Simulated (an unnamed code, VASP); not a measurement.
# WO3 (P4/ncc) in two plane-wave programs, part 2 of 2

Wanted: the spread between two codes on one cell, functional and k mesh. The cell is taken from a series of runs on this material, whose earlier steps may have relaxed, scaled, displaced or heated it; both programs get it as it stands.

VASP 6.6.1 and the unnamed code.

So far: Set-up; the unnamed code: relaxation of cell and atoms, PBEsol.

## 3. VASP: relaxation of cell and atoms, PBEsol

Level of this step: PBEsol, no spin polarisation; plane waves and PAW (W, O) (VASP).

The same cell, functional and mesh now go to VASP, with its own data sets.

Lines of VASP's logs that name or quote its potential files are left out.

INCAR reads:

```
SYSTEM = WO3
PREC = Accurate
ENCUT = 600
EDIFF = 1E-07
NELM = 120
ISMEAR = 0
SIGMA = 0.01
LREAL = .FALSE.
ALGO = Normal
GGA = PS
NBANDS = 64
LASPH = .TRUE.
LORBIT = 11
LWAVE = .FALSE.
LCHARG = .FALSE.
ISIF = 3
IBRION = 2
NSW = 80
EDIFFG = -0.005
GGA_COMPAT = .FALSE.
NELMIN = 4
EFERMI = MIDGAP
KPAR = 4
```

POSCAR reads:

```
WO3
1.0
    5.2365820000      0.0000000000      0.0000000000
    0.0000000000      5.2365820000      0.0000000000
    0.0000000000      0.0000000000      7.8991570000
W O
4 12
Direct
    0.0000000000      0.5000000000      0.2166577396
    0.0000000000      0.5000000000      0.7166577396
    0.5000000000      0.0000000000      0.2833422604
    0.5000000000      0.0000000000      0.7833422604
    0.2970496786      0.2970496786      0.7500000000
    0.7970496786      0.7970496786      0.2500000000
    0.2970496786      0.7029503214      0.2500000000
    0.2029503214      0.2029503214      0.2500000000
    0.7970496786      0.2029503214      0.7500000000
    0.7029503214      0.7029503214      0.7500000000
    0.2029503214      0.7970496786      0.7500000000
    0.7029503214      0.2970496786      0.2500000000
    0.0000000000      0.5000000000      0.9941902661
    0.5000000000      0.0000000000      0.5058097339
    0.0000000000      0.5000000000      0.4941902661
    0.5000000000      0.0000000000      0.0058097339
```

KPOINTS reads:

```
Automatic mesh
0
Gamma
5 5 4
0 0 0
```

The projector-augmented-wave data sets are W and O (PBE family, release 64).

Command:

```sh
mpirun -np 4 vasp_std
```

Numbers of over 12 decimals in the logs are rounded to 6 here.

Log:

```text
[banner, memory and clock lines left out]
running    4 mpi-ranks, on    1 nodes
 distrk:  each k-point on    1 cores,    4 groups
 distr:  one band on    1 cores,    1 groups

 POSCAR found type information on POSCAR W O
 POSCAR found :  2 types and      16 ions
|                                                                             |
|               ----> ADVICE to this user running VASP <----                  |
|                                                                             |
|     You enforced a specific xc type in the INCAR file but a different       |
|     [... a line on the potential file left out ...]
|     I HOPE YOU KNOW WHAT YOU ARE DOING!                                     |
|                                                                             |

 LDA part: xc-table for (Slater+PW92), standard interpolation
 POSCAR, INCAR and KPOINTS ok, starting setup
 FFT: planning ... GRIDC
 FFT: planning ... GRID_SOFT
 FFT: planning ... GRID
 WAVECAR not read
 entering main loop
       N       E                     dE             d eps       ncg     rms          rms(c)
DAV:   1     0.706047449304E+03    0.70605E+03   -0.54095E+04  2304   0.157E+03
DAV:   2    -0.123039679664E+03   -0.82909E+03   -0.79226E+03  2952   0.390E+02
DAV:   3    -0.185047370916E+03   -0.62008E+02   -0.61373E+02  2712   0.107E+02
DAV:   4    -0.186148637163E+03   -0.11013E+01   -0.10977E+01  2768   0.163E+01
DAV:   5    -0.186176035742E+03   -0.27399E-01   -0.27383E-01  2752   0.226E+00    0.108E+02
DAV:   6    -0.154068021239E+03    0.32108E+02   -0.14947E+02  2744   0.481E+01    0.311E+01
DAV:   7    -0.152757045507E+03    0.13110E+01   -0.19392E+01  2728   0.211E+01    0.299E+01
DAV:   8    -0.151968889421E+03    0.78816E+00   -0.27025E+00  3088   0.899E+00    0.721E+00
DAV:   9    -0.151837455574E+03    0.13143E+00   -0.27988E-01  2952   0.327E+00    0.588E-01
DAV:  10    -0.151836184838E+03    0.12707E-02   -0.41046E-02  2744   0.838E-01    0.363E-01
DAV:  11    -0.151835578573E+03    0.60626E-03   -0.50120E-03  2768   0.332E-01    0.491E-02
DAV:  12    -0.151835652804E+03   -0.74231E-04   -0.26347E-04  2864   0.857E-02    0.304E-02
DAV:  13    -0.151835694108E+03   -0.41304E-04   -0.52903E-05  2672   0.291E-02    0.363E-02
DAV:  14    -0.151835699103E+03   -0.49952E-05   -0.16053E-05  3176   0.189E-02    0.919E-03
DAV:  15    -0.151835700417E+03   -0.13132E-05   -0.23876E-06  2576   0.677E-03    0.263E-03
DAV:  16    -0.151835700734E+03   -0.31788E-06   -0.27510E-07  2264   0.211E-03    0.923E-04
DAV:  17    -0.151835700689E+03    0.45379E-07   -0.10597E-07  1640   0.147E-03
   1 F= -.15183570E+03 E0= -.15183570E+03  d E =-.151836E+03
[... from here on, the cycles between the ionic steps are left out ...]
   2 F= -.15183413E+03 E0= -.15183413E+03  d E =0.157428E-02
  23 F= -.15184619E+03 E0= -.15184619E+03  d E =-.677903E-04
  24 F= -.15184625E+03 E0= -.15184625E+03  d E =-.125731E-03
  25 F= -.15184629E+03 E0= -.15184629E+03  d E =-.165893E-03
  26 F= -.15184629E+03 E0= -.15184629E+03  d E =-.166155E-03
  27 F= -.15184629E+03 E0= -.15184629E+03  d E =-.166407E-03
  28 F= -.15184629E+03 E0= -.15184629E+03  d E =-.166357E-03
  29 F= -.15184630E+03 E0= -.15184630E+03  d E =-.885089E-05
  30 F= -.15184630E+03 E0= -.15184630E+03  d E =-.155305E-04
  31 F= -.15184631E+03 E0= -.15184631E+03  d E =-.746632E-05
  32 F= -.15184632E+03 E0= -.15184632E+03  d E =-.201681E-04
  33 F= -.15184631E+03 E0= -.15184631E+03  d E =-.117780E-04
 curvature:  -1.65 expect dE=-0.579E-04 dE for cont linesearch -0.676E-08
 trial: gam= 0.95604 g(F)=  0.120E-04 g(S)=  0.232E-04 ort = 0.752E-06 (trialstep = 0.309E+00)
 search vector abs. value=  0.163E-03
 bond charge predicted
       N       E                     dE             d eps       ncg     rms          rms(c)
DAV:   1    -0.151846326510E+03   -0.12655E-04   -0.24242E-03  2304   0.213E-01    0.210E-02
DAV:   2    -0.151846323369E+03    0.31414E-05   -0.55597E-05  2648   0.367E-02    0.265E-02
DAV:   3    -0.151846322443E+03    0.92541E-06   -0.18573E-06  2808   0.744E-03    0.135E-02
DAV:   4    -0.151846321736E+03    0.70696E-06   -0.17640E-06  2440   0.569E-03    0.325E-03
DAV:   5    -0.151846321779E+03   -0.42938E-07   -0.27641E-07  2008   0.273E-03
  34 F= -.15184632E+03 E0= -.15184632E+03  d E =-.798692E-05
 trial-energy change:   -0.000008  1 .order   -0.000008   -0.000011   -0.000005
 step:   0.5385(harm=  0.5385)  dis= 0.00052  next Energy=  -151.846323 (dE=-0.966E-05)
 reached required accuracy - stopping structural energy minimisation
```

OUTCAR, selected parts (step 3):

```text
ion  position               nearest neighbor table
   1  0.000  0.500  0.217-  13 1.76   7 1.90   8 1.90  12 1.90   6 1.90  15 2.19
   2  0.000  0.500  0.717-  15 1.76   9 1.90  10 1.90  11 1.90   5 1.90  13 2.19
   3  0.500  0.000  0.283-  14 1.76   7 1.90   8 1.90  12 1.90   6 1.90  16 2.19
   4  0.500  0.000  0.783-  16 1.76   9 1.90  10 1.90  11 1.90   5 1.90  14 2.19
   5  0.297  0.297  0.750-   2 1.90   4 1.90
   6  0.797  0.797  0.250-   1 1.90   3 1.90
   7  0.297  0.703  0.250-   1 1.90   3 1.90
   8  0.203  0.203  0.250-   1 1.90   3 1.90
   9  0.797  0.203  0.750-   2 1.90   4 1.90
  10  0.703  0.703  0.750-   2 1.90   4 1.90
  11  0.203  0.797  0.750-   2 1.90   4 1.90
  12  0.703  0.297  0.250-   1 1.90   3 1.90
  13  0.000  0.500  0.994-   1 1.76   2 2.19
  14  0.500  0.000  0.506-   3 1.76   4 2.19
  15  0.000  0.500  0.494-   2 1.76   1 2.19
  16  0.500  0.000  0.006-   4 1.76   3 2.19

  LATTYP: Found a simple tetragonal cell.
 ALAT       =     5.2365820000
 C/A-ratio  =     1.5084566612

 Subroutine GETGRP returns: Found 16 space group operations
 (whereof  4 operations were pure point group operations)

The static configuration has the point symmetry S_4 .
 The point group associated with its full space group is D_4h.

 Found     18 irreducible k-points:

   k-points           NKPTS =     18   k-points in BZ     NKDIM =     18   number of bands    NBANDS=     64

   dimension x,y,z NGX =    42 NGY =   42 NGZ =   64
   dimension x,y,z NGXF=    84 NGYF=   84 NGZF=  128

   ENCUT  =  600.0 eV  44.10 Ry    6.64 a.u.  10.46 10.46 15.78*2*pi/ulx,y,z

   NELECT =      96.0000    total number of electrons

 k-points in reciprocal lattice and weights: Automatic mesh
   0.00000000  0.00000000  0.00000000       0.010
   0.20000000  0.00000000  0.00000000       0.040
   0.40000000  0.00000000  0.00000000       0.040
   0.20000000  0.20000000  0.00000000       0.040
   0.40000000  0.20000000  0.00000000       0.080
   0.40000000  0.40000000  0.00000000       0.040
   0.00000000  0.00000000  0.25000000       0.020
   0.20000000  0.00000000  0.25000000       0.080
   0.40000000  0.00000000  0.25000000       0.080
[...]
0.40000000  0.20000000  0.50000000       0.080
   0.40000000  0.40000000  0.50000000       0.040

 average (electrostatic) potential at core
       1 -45.5745       2 -45.5745       3 -45.5745       4 -45.5745       5 -73.5453
       6 -73.5453       7 -73.5453       8 -73.5453       9 -73.5453      10 -73.5453
      11 -73.5453      12 -73.5453      13 -73.7898      14 -73.7898      15 -73.7898
      16 -73.7898

 E-fermi :   0.9148

 k-point     1 :       0.0000    0.0000    0.0000
  band No.  band energies     occupation
    ...
     44      -0.2284      2.00000
     45       0.2507      2.00000
     46       0.2590      2.00000
     47       0.4026      2.00000
     48       0.4026      2.00000
     49       1.3726      0.00000
     50       1.3741      0.00000
     51       2.2004      0.00000
     52       2.2004      0.00000
     53       4.3937      0.00000
    ...

 k-point     2 :       0.2000    0.0000    0.0000
  band No.  band energies     occupation
    ...
     44      -0.2983      2.00000
     45       0.2208      2.00000
     46       0.2282      2.00000
     47       0.3422      2.00000
     48       0.3975      2.00000
     49       2.1565      0.00000
     50       2.2280      0.00000
     51       2.5275      0.00000
     52       2.6582      0.00000
     53       4.4271      0.00000
    ...

 k-point     3 :       0.4000    0.0000    0.0000
  band No.  band energies     occupation
    ...
     44      -0.0268      2.00000
     45       0.0216      2.00000
     46       0.0465      2.00000
     47       0.1199      2.00000
     48       0.2829      2.00000
     49       3.2319      0.00000
     50       3.3108      0.00000
     51       3.4551      0.00000
     52       3.6933      0.00000
     53       4.1348      0.00000
    ...

  Total       -0.0148136     -0.0148136     -0.0213040      0.0000000      0.0000000      0.0000000
  in kB       -0.1098338     -0.1098338     -0.1579560      0.0000000      0.0000000      0.0000000
  external PRESSURE =      -0.1258745 kB  Pullay stress =       0.0000000 kB

  energy-cutoff  :      600.00
  volume of cell :      216.09
      direct lattice vectors                 reciprocal lattice vectors
     5.249617370 -0.000000000 -0.000000000     0.190490074  0.000000000  0.000000000
     0.000000000  5.249617370 -0.000000000     0.000000000  0.190490074  0.000000000
    -0.000000000 -0.000000000  7.841165495     0.000000000  0.000000000  0.127532061

 POSITION                                       TOTAL-FORCE (eV/Angst)
 -----------------------------------------------------------------------------------
     -0.00000      2.62481      1.71155        -0.000000     -0.000000      0.002939
     -0.00000      2.62481      5.63213        -0.000000     -0.000000      0.002939
      2.62481     -0.00000      2.20903         0.000000      0.000000     -0.002939
      2.62481     -0.00000      6.12962         0.000000      0.000000     -0.002939
      1.55090      1.55090      5.88087        -0.001755     -0.001755      0.000000
      4.17571      4.17571      1.96029        -0.001755     -0.001755      0.000000
      1.55090      3.69872      1.96029        -0.001755      0.001755      0.000000
      1.07391      1.07391      1.96029         0.001755      0.001755     -0.000000
      4.17571      1.07391      5.88087        -0.001755      0.001755      0.000000
      3.69872      3.69872      5.88087         0.001755      0.001755     -0.000000
      1.07391      4.17571      5.88087         0.001755     -0.001755     -0.000000
      3.69872      1.55090      1.96029         0.001755     -0.001755     -0.000000
     -0.00000      2.62481      7.78604        -0.000000     -0.000000      0.002122
      2.62481     -0.00000      3.97571         0.000000      0.000000     -0.002122
     -0.00000      2.62481      3.86546        -0.000000     -0.000000      0.002122
      2.62481      0.00000      0.05513         0.000000      0.000000     -0.002122
 -----------------------------------------------------------------------------------
    total drift:                                0.000000      0.000000      0.000000

  FREE ENERGIE OF THE ION-ELECTRON SYSTEM (eV)
  ---------------------------------------------------
  free  energy   TOTEN  =      -151.8463217792 eV

  energy  without entropy=     -151.8463217792  energy(sigma->0) =     -151.84632178

 reached required accuracy - stopping structural energy minimisation

 total charge
# of ion       s       p       d       tot
------------------------------------------
    1        0.718   1.110   4.203   6.031
    2        0.718   1.110   4.203   6.031
    3        0.718   1.110   4.203   6.031
    4        0.718   1.110   4.203   6.031
    5        1.561   3.490   0.000   5.051
    6        1.561   3.490   0.000   5.051
    7        1.561   3.490   0.000   5.051
    8        1.561   3.490   0.000   5.051
    9        1.561   3.490   0.000   5.051
   10        1.561   3.490   0.000   5.051
   11        1.561   3.490   0.000   5.051
   12        1.561   3.490   0.000   5.051
   13        1.568   3.456   0.000   5.024
   14        1.568   3.456   0.000   5.024
   15        1.568   3.456   0.000   5.024
   16        1.568   3.456   0.000   5.024
--------------------------------------------------
tot         21.634  46.184  16.811  84.630

[... 3 further parts left out ...]
```

CONTCAR:

```
WO3
   1.00000000000000
     5.2496173703306566   -0.0000000000000000   -0.0000000000000000
     0.0000000000000000    5.2496173703306566   -0.0000000000000000
    -0.0000000000000000   -0.0000000000000000    7.8411654947809257
  W               O
     4    12
Direct
     0.0000000000000000    0.5000000000000000    0.2182775201995811
     0.0000000000000000    0.5000000000000000    0.7182775201995810
     0.5000000000000000    0.0000000000000000    0.2817224798004190
     0.5000000000000000    0.0000000000000000    0.7817224798004190
     0.2954307627900774    0.2954307627900774    0.7500000000000000
     0.7954307627900774    0.7954307627900774    0.2500000000000000
     0.2954307627900774    0.7045692372099226    0.2500000000000000
     0.2045692372099226    0.2045692372099226    0.2500000000000000
     0.7954307627900774    0.2045692372099226    0.7500000000000000
     0.7045692372099226    0.7045692372099226    0.7500000000000000
     0.2045692372099226    0.7954307627900774    0.7500000000000000
     0.7045692372099226    0.2954307627900774    0.2500000000000000
     0.0000000000000000    0.5000000000000000    0.9929696243088039
     0.5000000000000000    0.0000000000000000    0.5070303756911961
     0.0000000000000000    0.5000000000000000    0.4929696243088036
     0.5000000000000000    0.0000000000000000    0.0070303756911964
```

This run has no spin polarisation, so a moment on W, if there is one, isn't seen. The gap is read on the k-mesh alone, so it is an upper bound where the band edges lie off the mesh. The PAW data sets were made with PBE, which is usual practice but a small mismatch for other functionals. The data set W keeps the semicore shell frozen, which is cheaper and a little less accurate. The run keeps the 16 symmetry operations of its start, so it cannot find a distortion of lower symmetry.

## 4. Side by side

Known differences besides the potentials themselves: fixed occupations in the unnamed code, narrow Gaussian smearing in VASP; the data sets hold 128 valence electrons in the unnamed code (on its default PAW (the set named soft_2) files) and 96 in VASP; the cutoff is 420 eV in the unnamed code and 600 eV in VASP; the unnamed code makes its cores anew for this functional, VASP keeps those of its PBE data sets; the unnamed code adds a Pulay correction to the stress that steers its cell, VASP none. Total energies have different zeros and are not compared.

Compared:

| quantity | unnamed code | VASP | difference |
| --- | --- | --- | --- |
| volume (Å³) | 216.81 | 216.09 | +0.33 % |
| edge a after relaxation, in the typed setting (Å) | 5.248 | 5.250 | -0.02 % |
| edge c after relaxation, in the typed setting (Å) | 7.871 | 7.841 | +0.38 % |

## 5. Summary of results

| Item | Value |
| --- | --- |
| difference in edge c after relaxation, in the typed setting (relaxation of cell and atoms, PBEsol) | 0.38 % |

**Reading.** The difference in edge c after relaxation, in the typed setting is 0.38 % (relaxation of cell and atoms, PBEsol), within the 1.2 % picked in this series as the mark of a large difference, as far as the stopping tolerances let one tell. The data sets hold unlike numbers of valence electrons (128 in the unnamed code and 96 in VASP), so part of the differences may come from the potentials. Such differences can come from data sets, numerical settings and the points named under the comparisons, not from the functional's error against experiment.

[Lines on the potential files, build, host, timing and source positions are cut from VASP's logs without a mark.]

[Logs are printed without paths, hosts, clocks, repeated set-up lines and the standing remarks that a program may print on its own settings, such as how far it seeks lower states.]

[Hosts, paths, dates, database ids (printed as entryN), source tags and the programs' standing remarks are cut or masked in the printed files.]

[VASP runs that did not converge can be left out without a line of their own.]
